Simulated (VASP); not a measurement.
A run of VASP 6.6.1:

Contents of INCAR:

```
SYSTEM = TlCu2S2
PREC = Accurate ; ENCUT = 600
EDIFF = 1E-6 ; ISMEAR = -1
SIGMA = 0.05 ; LREAL = .FALSE.
LASPH = .TRUE. ; NELM = 60
ALGO = Normal ; ISIF = 3
LWAVE = .FALSE. ; LCHARG = .FALSE.
GGA = PS ; IBRION = 2
NSW = 40 ; EDIFFG = -0.005
```

KPOINTS

```
Automatic mesh
0
G
  7 7 7
  0 0 0
```

POSCAR

```
TlCu2S2
1.0
   -1.8885500000      1.8885500000      6.6895500000
    1.8885500000     -1.8885500000      6.6895500000
    1.8885500000      1.8885500000     -6.6895500000
Tl Cu S
1 2 2
Direct
    0.0000000000      0.0000000000      0.0000000000
    0.2500000000      0.7500000000      0.5000000000
    0.7500000000      0.2500000000      0.5000000000
    0.6400000000      0.6400000000      0.0000000000
    0.3600000000      0.3600000000      0.0000000000
```

Potentials or basis: VASP PAW PBE potentials, release 64 (Tl_d, Cu, S).

Launch:

```console
$ cat potpaw_PBE.64/Tl_d/POTCAR potpaw_PBE.64/Cu/POTCAR potpaw_PBE.64/S/POTCAR > POTCAR
$ mpirun -np 1 vasp_std > vasp.out
```

Hardware: 1 thread of Intel(R) Xeon(R) Platinum 8375C CPU @ 2.90GHz (Ice Lake), with other jobs on the host.

Q: Estimate the wall time of this run.

A: Run time: 47 min on 1 thread of Intel(R) Xeon(R) Platinum 8375C CPU @ 2.90GHz (Ice Lake) (shared host), peak memory 0.65 GiB. Counts: scf iterations 116, k points 40, ion steps 13.
